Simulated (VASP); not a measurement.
A run of VASP 6.6.1:

The input INCAR:

```
PREC = Accurate ; ENCUT = 520
EDIFF = 1E-7 ; ISMEAR = -1
SIGMA = 0.05 ; LREAL = False
LASPH = True ; NELM = 80
ALGO = Normal ; ISIF = 2
LWAVE = False ; LCHARG = True
GGA = PE ; LELF = True
LVHAR = True ; NBANDS = 30
```

Contents of KPOINTS:

```
Automatic mesh
0
Gamma
  7 7 7
```

The input POSCAR:

```
Cu3Pd
1.0
    3.6900000000      0.0000000000      0.0000000000
    0.0000000000      3.6900000000      0.0000000000
    0.0000000000      0.0000000000      3.6900000000
Pd Cu
1 3
Direct
   -0.0039850000      0.0080550000      0.0015630000
    0.5006490000      0.5039140000      0.0001100000
    0.4882410000     -0.0031550000      0.4947910000
   -0.0059900000      0.4801990000      0.4967540000
```

Potentials or basis: VASP PAW PBE potentials, release 64 (Pd, Cu).

Launch:

```console
$ cat potpaw_PBE.64/Pd/POTCAR potpaw_PBE.64/Cu/POTCAR > POTCAR
$ mpirun -np 1 vasp_std > vasp.out
```

Hardware: 1 thread of Intel(R) Xeon(R) 6975P-C (Granite Rapids), on a shared host.

Question: How long does it take, and how much memory?

Answer: It took 120 s on 1 thread of Intel(R) Xeon(R) 6975P-C (Granite Rapids) (shared host), peak memory 0.33 GiB. Counts: scf iterations 19, k points 172.
